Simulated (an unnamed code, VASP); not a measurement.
**GaAs in two plane-wave programs**

One calculation is typed for both programs; each brings its own data sets. How far apart do they land? The cell is taken from a series of runs on this material, whose earlier steps may have relaxed, scaled, displaced or heated it; both programs get it as it stands.

Program: the unnamed code. Level of theory: plane waves, with VASP 6.6.1 beside it; r2SCAN. Results are calculated unless marked as measured.

## Step 1: Set-up

The structure is cubic, space group F-43m (No. 216). The conventional cell has a = 5.777 Å, b = 5.777 Å, c = 5.777 Å, α = 90.00°, β = 90.00°, γ = 90.00°. Nearest to Ga lie 4 As at 2.50 Å. As has 4 Ga at 2.50 Å nearest. Farther neighbours are not listed.

## Step 2: unnamed code: single point, r2SCAN

The unnamed code runs on its PAW soft_1 files.

With cell and atoms fixed, the geometry can't cause a difference; cores, projectors, grids and the points listed under the comparison can.

File input.yaml:

```yaml
crystal:
  lattice:
    - [0.0, 2.8884550788, 2.8884550788]
    - [2.8884550788, 0.0, 2.8884550788]
    - [2.8884550788, 2.8884550788, 0.0]
  atoms:
    - { symbol: Ga, position: [0.0, 0.0, 0.0] }
    - { symbol: As, position: [0.75, 0.75, 0.75] }
kpoints:
  mp_grid: { grid: [16, 16, 16] }
hamiltonian:
  xc: r2scan
  pseudopotentials: { kind: paw, paw: { folder: soft_1 } }
scf:
  occupations: { method: gaussian, width: 0.02 }
output:
  forces: true
  stress: true
  eigenvalues: true
```

Run with:

```bash
> dft run input.yaml --threads 4 --pin off --max-ram 10240MiB --backend cpu --events-out ev --progress --plain --runs-dir out
```

Numbers of over 12 decimals in the logs are rounded to 6 here.

Log:

```text
Engine: dft, x86_64-unknown-linux-gnu
Pseudopotentials: kind: paw
Pseudopotential: Ga, paw, valence charge 13, recommended cutoff 500 eV (meta_gga), soft_1/Ga.paw
Pseudopotential: As, paw, valence charge 15, recommended cutoff 500 eV (meta_gga), soft_1/As.paw
Functional definition: r2SCAN
  parameter k0 = 0.174
  parameter k1 = 0.065
  parameter a1 = 4.9479
  exchange = r2scan_x(k0 = k0, k1 = k1, a1 = a1)
  correlation = r2scan_c
Crystal: 2 atoms, lattice volume = 48.198 Å³
Basis set: ecut = 500 eV, 1243 PW (Γ), exchange–correlation on 120×120×120 points (64 copies of the dense FFT grid, shifted against one another)
Bands: 18, of which v1, the nominal top of the filled ones, is band 14 counted from 1 (13 counted from 0)
Symmetry: 24 space group operations
Space group: F-43m (ITA 216), of the structure as read, at distance tolerance 3.6e-5 Å
k-points: 145 of 4096 (time reversal used)
Non-local potential: Ga, projectors of the file, l = 0: 2, l = 1: 2, l = 2: 3, l = 3: 1
Non-local potential: As, projectors of the file, l = 0: 2, l = 1: 2, l = 2: 3, l = 3: 1
PAW form: soft (Blöchl's): semilocal exchange-correlation on the pseudo side does not see the compensation charge
PAW frozen core: Ga, regenerated for the run's functional (the file was generated under x = pbe(κ = 0.804, μ = 0.219515), c = pbe(β = 0.066725))
PAW frozen core: As, regenerated for the run's functional (the file was generated under x = pbe(κ = 0.804, μ = 0.219515), c = pbe(β = 0.066725))
PAW one-centre angular grid: Ga, 590 points (default); XC on 160 Gauss nodes
PAW one-centre angular grid: As, 590 points (default); XC on 160 Gauss nodes
Initial density: superposition of atomic densities (chi_scale 0.1, normalization cell, long waves kept (reshape's long-wave potential 0.00 eV rms))
Initial wavefunctions: pseudopotential atomic-orbital guess
Functional: x = r2scan, c = r2scan; τ floored in thin density (d = 2e-4 eV/Å³)
iter 1 solved again at ethr=1.91e-3 eV; its pass at ethr=3.10e-3 eV (dr2=5.35e-1 eV) is discarded
SCF iter   1: F=—  HF=-8655.746801 eV  |F-HF|=—  |Δ(HF+E_count)|=         —  Δρ=4.69e-2  dr2=5.39e-1  dr2_τ=4.22e-3  ethr=1.91e-3  ⟨swp⟩=1.0  Hψ=16134  notcnv=0
preconditioner: auto → none  [insulator: Δε(μ)=0.336 eV  Ē_g=16.270 eV  σ=0.020 eV  W_gap=1.00  n_scr=14 (ndim 8)  ℏωp=22.7 eV  f_vac=0.007  D(μ)=0.00/eV (n_scr^D=0)  ε∞_Penn≈2.9]
SCF iter   2: F=—  HF=-8655.739075 eV  |F-HF|=—  |Δ(HF+E_count)|=   7.73e-3  Δρ=2.04e-2  dr2=1.02e-1  dr2_τ=6.12e-4  ethr=1.91e-3  ⟨swp⟩=3.1  Hψ=4520  notcnv=0
SCF iter   3: F=—  HF=-8655.751996 eV  |F-HF|=—  |Δ(HF+E_count)|=   1.29e-2  Δρ=7.07e-3  dr2=1.45e-2  dr2_τ=1.47e-4  ethr=3.64e-4  ⟨swp⟩=2.1  Hψ=4506  notcnv=0
SCF iter   4: F=—  HF=-8655.740680 eV  |F-HF|=—  |Δ(HF+E_count)|=   1.13e-2  Δρ=7.34e-4  dr2=9.87e-5  dr2_τ=3.56e-6  ethr=5.19e-5  ⟨swp⟩=3.0  Hψ=4854  notcnv=0
SCF iter   5: F=—  HF=-8655.740724 eV  |F-HF|=—  |Δ(HF+E_count)|=   4.48e-5  Δρ=2.83e-4  dr2=1.63e-5  dr2_τ=4.88e-7  ethr=3.52e-7  ⟨swp⟩=2.0  Hψ=4688  notcnv=0
SCF iter   6: F=—  HF=-8655.740733 eV  |F-HF|=—  |Δ(HF+E_count)|=   8.85e-6  Δρ=5.30e-5  dr2=6.28e-7  dr2_τ=1.03e-8  ethr=5.84e-8  ⟨swp⟩=2.0  Hψ=4520  notcnv=0
SCF iter   7: F=-8655.740734 eV  HF=-8655.740734 eV  |F-HF|=1.19e-8  |Δ(HF+E_count)|=   5.84e-7  Δρ=8.00e-6  dr2=2.04e-8  dr2_τ=7.67e-10  ethr=3.57e-10  ⟨swp⟩=6.2  Hψ=12310  notcnv=0
SCF 1 converged in 7 iterations: F = -8655.740734 eV  dr2 = 2.04e-8
  greatest PAW one-centre occupation: 0.999 electrons in one spin orbital (limit 2), on the As atom at site 1 (counted from 0), in its partial waves of l = 2
SCF converged after 7 iterations
Free energy (F): -8655.740734 eV
Harris-Foulkes:  -8655.740734 eV  (|F-HF|=1.19e-8)
Internal energy: -8655.740734 eV  (E = F + TS)
E sigma→0 (E₀):  -8655.740734 eV
Fermi energy:    7.093576 eV
--- Per-component energies (eV) ---
  E_band       = -358.692107
  E_kinetic    = 207.170695
  E_local      = -3754.430785  (includes V_loc(G=0)·N_el)
  E_nonlocal   = -484.379754
  E_hartree    = 2172.942819
  E_xc         = -122.691921
  E_vxc        = -134.730476  (∫ρ·V_xc dr)
  E_paw        = -4031.072159  (= ΣΔE_a)
  E_vpaw       = -545.311975  (= ΣTr[D̂ρ^β])
  E_aug_tail   = 0.000050  (compensation charges beyond the density's cutoff)
  E_vtau       = 7.105668  (kinetic-family band-sum trace: ∫τ·v_τ [+ j·A + Jᵃ·Aᵃ] dr)
  E_ewald      = -2641.169219
  E_core_change = -2.110460  (= ΣΔE_core)
  E_smearing   = -0.000000  (= −TS)
  E_closure    = -0.000000  (closes the sum)
  Σ components = -8655.740734   (vs F -8655.740734, Δ=0.00e0)
--- Forces (eV/Å), atoms counted from 1 ---
  atom   1  Ga     0.00000000    -0.00000000    -0.00000000
  atom   2  As     0.00000000     0.00000000    -0.00000000
  max |Σ_I F_I| component: 2.23e-17 eV/Å
--- Stress (GPa, compression-positive) ---
       -3.678811       0.000000      -0.000000
        0.000000      -3.678811       0.000000
       -0.000000       0.000000      -3.678811
  P = ⅓ Tr σ = -3.6788 GPa (-36.788 kbar)
--- Band table (eV; the first three rows and the last of 145) ---
  k-point 0: bands = [... 10 lower, -5.9068, 6.8389, 6.8389, 6.8389, 7.3474, 10.8696, 10.8696, 10.8696]
  k-point 1: bands = [... 10 lower, -5.8626, 6.0029, 6.7784, 6.7784, 8.0024, 10.9363, 10.9626, 10.9626]
  k-point 2: bands = [... 10 lower, -5.7322, 4.9054, 6.6201, 6.6201, 8.4864, 11.2025, 11.2025, 11.2830]
  k-point 144: bands = [... 10 lower, -3.5190, 0.3303, 3.4996, 3.7039, 11.5562, 11.8660, 12.5383, 13.2943]
```

The job ended after 2.4 s (4 threads of AMD EPYC 9B45 (Zen 5), shared host; peak memory 0.67 GiB).

The column dr2 measures how far the density is from self-consistency, as an energy; F and HF (Harris–Foulkes) agree once it is small.

The run ends at a pressure of -3.68 GPa.

## Step 3: VASP: single point, r2SCAN

The same cell, functional, mesh and smearing now go to VASP, with its own data sets.

Lines of VASP's logs that name or quote its potential files are left out.

File INCAR:

```
SYSTEM = GaAs
PREC = Accurate
ENCUT = 550
EDIFF = 1E-06
NELM = 120
ISMEAR = 0
SIGMA = 0.02
LREAL = .FALSE.
ALGO = Normal
METAGGA = R2SCAN
LASPH = .TRUE.
NBANDS = 15
LORBIT = 11
LWAVE = .FALSE.
LCHARG = .FALSE.
ISIF = 2
GGA_COMPAT = .FALSE.
EFERMI = MIDGAP
LMIXTAU = .TRUE.
```

File POSCAR:

```
GaAs
1.0
    0.0000000000      2.8884550788      2.8884550788
    2.8884550788      0.0000000000      2.8884550788
    2.8884550788      2.8884550788      0.0000000000
Ga As
1 1
Direct
    0.0000000000      0.0000000000      0.0000000000
    0.7500000000      0.7500000000      0.7500000000
```

File KPOINTS:

```
Automatic mesh
0
Gamma
16 16 16
0 0 0
```

The projector-augmented-wave data sets are Ga_d and As (PBE family, release 64).

Run with:

```bash
> mpirun -np 1 vasp_std
```

Log:

```text
[banner, memory and clock lines left out]
running    1 mpi-ranks, on    1 nodes
 distrk:  each k-point on    1 cores,    1 groups
 distr:  one band on    1 cores,    1 groups

 POSCAR found type information on POSCAR GaAs
 POSCAR found :  2 types and       2 ions
|                                                                             |
|               ----> ADVICE to this user running VASP <----                  |
|                                                                             |
|     You enforced a specific xc type in the INCAR file but a different       |
|     [... a line on the potential file left out ...]
|     I HOPE YOU KNOW WHAT YOU ARE DOING!                                     |
|                                                                             |

 LDA part: xc-table for (None), standard interpolation
 POSCAR, INCAR and KPOINTS ok, starting setup
 FFT: planning ... GRIDC
 FFT: planning ... GRID_SOFT
 FFT: planning ... GRID
 WAVECAR not read
 entering main loop
       N       E                     dE             d eps       ncg     rms          rms(c)
DAV:   1     0.662186306923E+02    0.66219E+02   -0.95410E+03  4422   0.173E+03
DAV:   2    -0.221167180592E+02   -0.88335E+02   -0.84710E+02  4931   0.332E+02
DAV:   3    -0.290178733169E+02   -0.69012E+01   -0.68736E+01  5281   0.730E+01
DAV:   4    -0.291290089417E+02   -0.11114E+00   -0.11111E+00  5251   0.103E+01
DAV:   5    -0.291306231521E+02   -0.16142E-02   -0.16142E-02  5628   0.110E+00    0.297E+00
DAV:   6    -0.269804016827E+02    0.21502E+01   -0.58066E-01  4784   0.145E+01    0.181E+00
DAV:   7    -0.270546773764E+02   -0.74276E-01   -0.31345E-01  4665   0.664E+00    0.836E-01
DAV:   8    -0.270024910927E+02    0.52186E-01   -0.15468E-01  4371   0.454E+00    0.320E-01
DAV:   9    -0.269193428357E+02    0.83148E-01   -0.23498E-01  4364   0.410E+00    0.239E-01
DAV:  10    -0.269245761791E+02   -0.52333E-02   -0.74973E-02  4350   0.239E+00    0.700E-02
DAV:  11    -0.270248822523E+02   -0.10031E+00   -0.51581E-02  4350   0.180E+00    0.605E-02
DAV:  12    -0.270183105735E+02    0.65717E-02   -0.28952E-03  5673   0.544E-01    0.302E-02
DAV:  13    -0.270248680183E+02   -0.65574E-02   -0.22172E-03  4525   0.476E-01    0.198E-02
DAV:  14    -0.270256357294E+02   -0.76771E-03   -0.47471E-04  5498   0.224E-01    0.754E-03
DAV:  15    -0.270257356055E+02   -0.99876E-04   -0.51561E-05  4931   0.782E-02    0.858E-03
DAV:  16    -0.270257341862E+02    0.14194E-05   -0.49521E-06  5561   0.221E-02    0.373E-03
DAV:  17    -0.270257376333E+02   -0.34472E-05   -0.25793E-06  4539   0.240E-02    0.911E-04
DAV:  18    -0.270257398299E+02   -0.21966E-05   -0.12034E-06  4190   0.149E-02    0.152E-03
DAV:  19    -0.270257403819E+02   -0.55198E-06   -0.11904E-07  3295   0.462E-03
   1 F= -.27025740E+02 E0= -.27025740E+02  d E =-.100652E-68
```

Parts of OUTCAR (step 3):

```text
ion  position               nearest neighbor table
   1  0.000  0.000  0.000-   2 2.50   2 2.50   2 2.50   2 2.50
   2  0.750  0.750  0.750-   1 2.50   1 2.50   1 2.50   1 2.50

  LATTYP: Found a face centered cubic cell.
 ALAT       =     5.7769101576

 Subroutine GETGRP returns: Found 24 space group operations
 (whereof 24 operations were pure point group operations)

The static configuration has the point symmetry T_d .

 Found    145 irreducible k-points:

   k-points           NKPTS =    145   k-points in BZ     NKDIM =    145   number of bands    NBANDS=     15

   dimension x,y,z NGX =    32 NGY =   32 NGZ =   32
   dimension x,y,z NGXF=    64 NGYF=   64 NGZF=   64

   ENCUT  =  550.0 eV  40.42 Ry    6.36 a.u.   7.81  7.81  7.81*2*pi/ulx,y,z

   NELECT =      18.0000    total number of electrons

 k-points in reciprocal lattice and weights: Automatic mesh
   0.00000000  0.00000000  0.00000000       0.000
   0.06250000  0.00000000  0.00000000       0.002
   0.12500000  0.00000000  0.00000000       0.002
   0.18750000  0.00000000  0.00000000       0.002
   0.25000000  0.00000000  0.00000000       0.002
   0.31250000  0.00000000  0.00000000       0.002
   0.37500000  0.00000000  0.00000000       0.002
   0.43750000  0.00000000  0.00000000       0.002
   0.50000000  0.00000000  0.00000000       0.001
[...]
-0.31250000  0.50000000  0.18750000       0.003
  -0.25000000  0.50000000  0.25000000       0.001

 average (electrostatic) potential at core
       1 -71.7781       2 -55.4660

 E-fermi :   3.3312

 k-point     1 :       0.0000    0.0000    0.0000
  band No.  band energies     occupation
    ...
      5     -11.9731      2.00000
      6      -9.6632      2.00000
      7       3.0884      2.00000
      8       3.0884      2.00000
      9       3.0884      2.00000
     10       3.5741      0.00000
     11       7.1094      0.00000
     12       7.1094      0.00000
     13       7.1094      0.00000
     14      11.1026      0.00000
    ...

 k-point     2 :       0.0625    0.0000    0.0000
  band No.  band energies     occupation
    ...
      5     -11.9731      2.00000
      6      -9.6190      2.00000
      7       2.2451      2.00000
      8       3.0279      2.00000
      9       3.0279      2.00000
     10       4.2362      0.00000
     11       7.1760      0.00000
     12       7.2024      0.00000
     13       7.2024      0.00000
     14      11.3628      0.00000
    ...

 k-point     3 :       0.1250    0.0000    0.0000
  band No.  band energies     occupation
    ...
      5     -11.9732      2.00000
      6      -9.4887      2.00000
      7       1.1472      2.00000
      8       2.8695      2.00000
      9       2.8695      2.00000
     10       4.7206      0.00000
     11       7.4419      0.00000
     12       7.4419      0.00000
     13       7.5219      0.00000
     14      12.0075      0.00000
    ...

  Total       -1.0805966     -1.0805966     -1.0805966     -0.0000000      0.0000000     -0.0000000
  in kB      -35.9209105    -35.9209105    -35.9209105     -0.0000000      0.0000000     -0.0000000
  external PRESSURE =     -35.9209105 kB  Pullay stress =       0.0000000 kB

  energy-cutoff  :      550.00
  volume of cell :       48.20
      direct lattice vectors                 reciprocal lattice vectors
     0.000000000  2.888455079  2.888455079    -0.173102917  0.173102917  0.173102917
     2.888455079  0.000000000  2.888455079     0.173102917 -0.173102917  0.173102917
     2.888455079  2.888455079  0.000000000     0.173102917  0.173102917 -0.173102917

 POSITION                                       TOTAL-FORCE (eV/Angst)
 -----------------------------------------------------------------------------------
      0.00000      0.00000      0.00000        -0.000000     -0.000000     -0.000000
      4.33268      4.33268      4.33268         0.000000      0.000000      0.000000
 -----------------------------------------------------------------------------------
    total drift:                                0.000000      0.000000      0.000001

  FREE ENERGIE OF THE ION-ELECTRON SYSTEM (eV)
  ---------------------------------------------------
  free  energy   TOTEN  =       -27.0257403819 eV

  energy  without entropy=      -27.0257403819  energy(sigma->0) =      -27.02574038

 total charge
# of ion       s       p       d       tot
------------------------------------------
    1        0.848   0.733   9.987  11.569
    2        1.209   1.590   0.028   2.828
--------------------------------------------------
tot          2.058   2.324  10.015  14.396

[... 3 further parts left out ...]
```

The run ends at a pressure of -3.59 GPa.

## Step 4: Differences

Known differences besides the potentials themselves: VASP keeps PBE cores, the unnamed code makes them for the functional; the data sets hold 28 valence electrons in the unnamed code (on its PAW soft_1 files) and 18 in VASP; the cutoff is 500 eV in the unnamed code and 550 eV in VASP. Total energies have different zeros and are not compared.

Both answers:

```
              quantity  unnamed  VASP  difference
        pressure (GPa)   -3.68  -3.59       -0.09
gap on the k mesh (eV)   0.509  0.486      +0.023
```

A gap on the mesh is an upper bound, since the band edges may lie between its points.

## Step 5: Results

- difference in gap on the k mesh (single point, r2SCAN): 0.023 eV

The difference in gap on the k mesh is 0.023 eV (single point, r2SCAN), within the 0.08 eV picked in this series as the mark of a large difference. The data sets hold unlike numbers of valence electrons (28 in the unnamed code and 18 in VASP), so part of the differences may come from the potentials. How closely two codes agree says nothing of how well the functional describes the real material.

[Lines on the potential files, build, host, timing and source positions are cut from VASP's logs without a mark.]

[Logs are printed without paths, hosts, clocks, repeated set-up lines and the standing remarks that a program may print on its own settings, such as how far it seeks lower states.]

[Hosts, paths, dates, database ids (printed as entryN), source tags and the programs' standing remarks are cut or masked in the printed files.]

[VASP runs that did not converge can be left out without a line of their own.]
